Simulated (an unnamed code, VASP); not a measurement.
One calculation of SnAs, two programs

Contents of INCAR:

```
SYSTEM = SnAs
ALGO = Normal ; EDIFF = 1E-6
EDIFFG = -0.01 ; ENCUT = 600
GGA = RE ; IBRION = 2
ISIF = 3 ; ISMEAR = -1
LASPH = .TRUE. ; LCHARG = .FALSE.
LREAL = .FALSE. ; LWAVE = .FALSE.
NELM = 100 ; NSW = 80
PREC = Accurate ; SIGMA = 0.05
```

KPOINTS

```
k-points
0
G
  8 8 8
  0 0 0
```

Contents of POSCAR:

```
SnAs
1.0
    0.0000000000      2.8405000000      2.8405000000
    2.8405000000      0.0000000000      2.8405000000
    2.8405000000      2.8405000000      0.0000000000
Sn As
1 1
Direct
    0.0000000000      0.0000000000      0.0000000000
    0.5000000000      0.5000000000      0.5000000000
```

Contents of input.yaml:

```yaml
crystal:
  lattice:
    - [0.0, 2.8405, 2.8405]
    - [2.8405, 0.0, 2.8405]
    - [2.8405, 2.8405, 0.0]
  atoms:
    - { symbol: Sn, position: [0.0, 0.0, 0.0] }
    - { symbol: As, position: [0.5, 0.5, 0.5] }
kpoints:
  mp_grid: { grid: [8, 8, 8] }
scf:
  occupations: { method: fermi_dirac, width: 0.05 }
hamiltonian:
  xc: revpbe
  pseudopotentials: { kind: all_electron, lapw: { basis_error: 0.001 } }
output:
  forces: true
  stress: true
relax:
  f_tol: 0.01
  max_steps: 60
  cell: {}
```

Alike in both runs: task relaxation of cell and atoms; functional revPBE; k mesh 8 × 8 × 8; occupations fermi-dirac, width 0.05 eV; no spin polarisation.

```csv
,VASP,unnamed code
version,VASP 6.6.1,unnamed code
potentials or method,"VASP PAW PBE potentials, release 64 (Sn_d, As)","all-electron LAPW, scalar-relativistic"
plane-wave cutoff (eV),600,see its input
```

VASP gave:

| Quantity | Value |
| --- | --- |
| relaxed volume (Å³/atom) | 24.94 |
| relaxed cell length with the largest relative difference (Å) | 4.132 |
| energy change over the relaxation (meV/atom) | -37 |

**Question.** Estimate the unnamed code's values.

**Answer.** Relaxed volume (Å³/atom): 24.96; relaxed cell length with the largest relative difference (Å): 4.133; energy change over the relaxation (meV/atom): -36.

The unnamed code ran all-electron here, so the differences hold the error of VASP's frozen core and of both bases.

Caveats: the PAW data sets were made with another functional, which shifts forces and pressure a little (VASP). revPBE gives volumes clearly too large for solids. Zero-point motion and thermal expansion aren't in these numbers.

How long it took:

- unnamed code: 27 s of wall time on 1 thread of an Arm Neoverse V1, started by `dft run input.yaml --threads 1 --pin off --max-ram 3072MiB --backend cpu --events-out ev --progress --plain --runs-dir out`.

Each time is that of a single run on a shared host, so it is rough. The unnamed code's time covers its whole relaxation, of 5 steps. The unnamed code was a development build. These times show the scale of the cost.
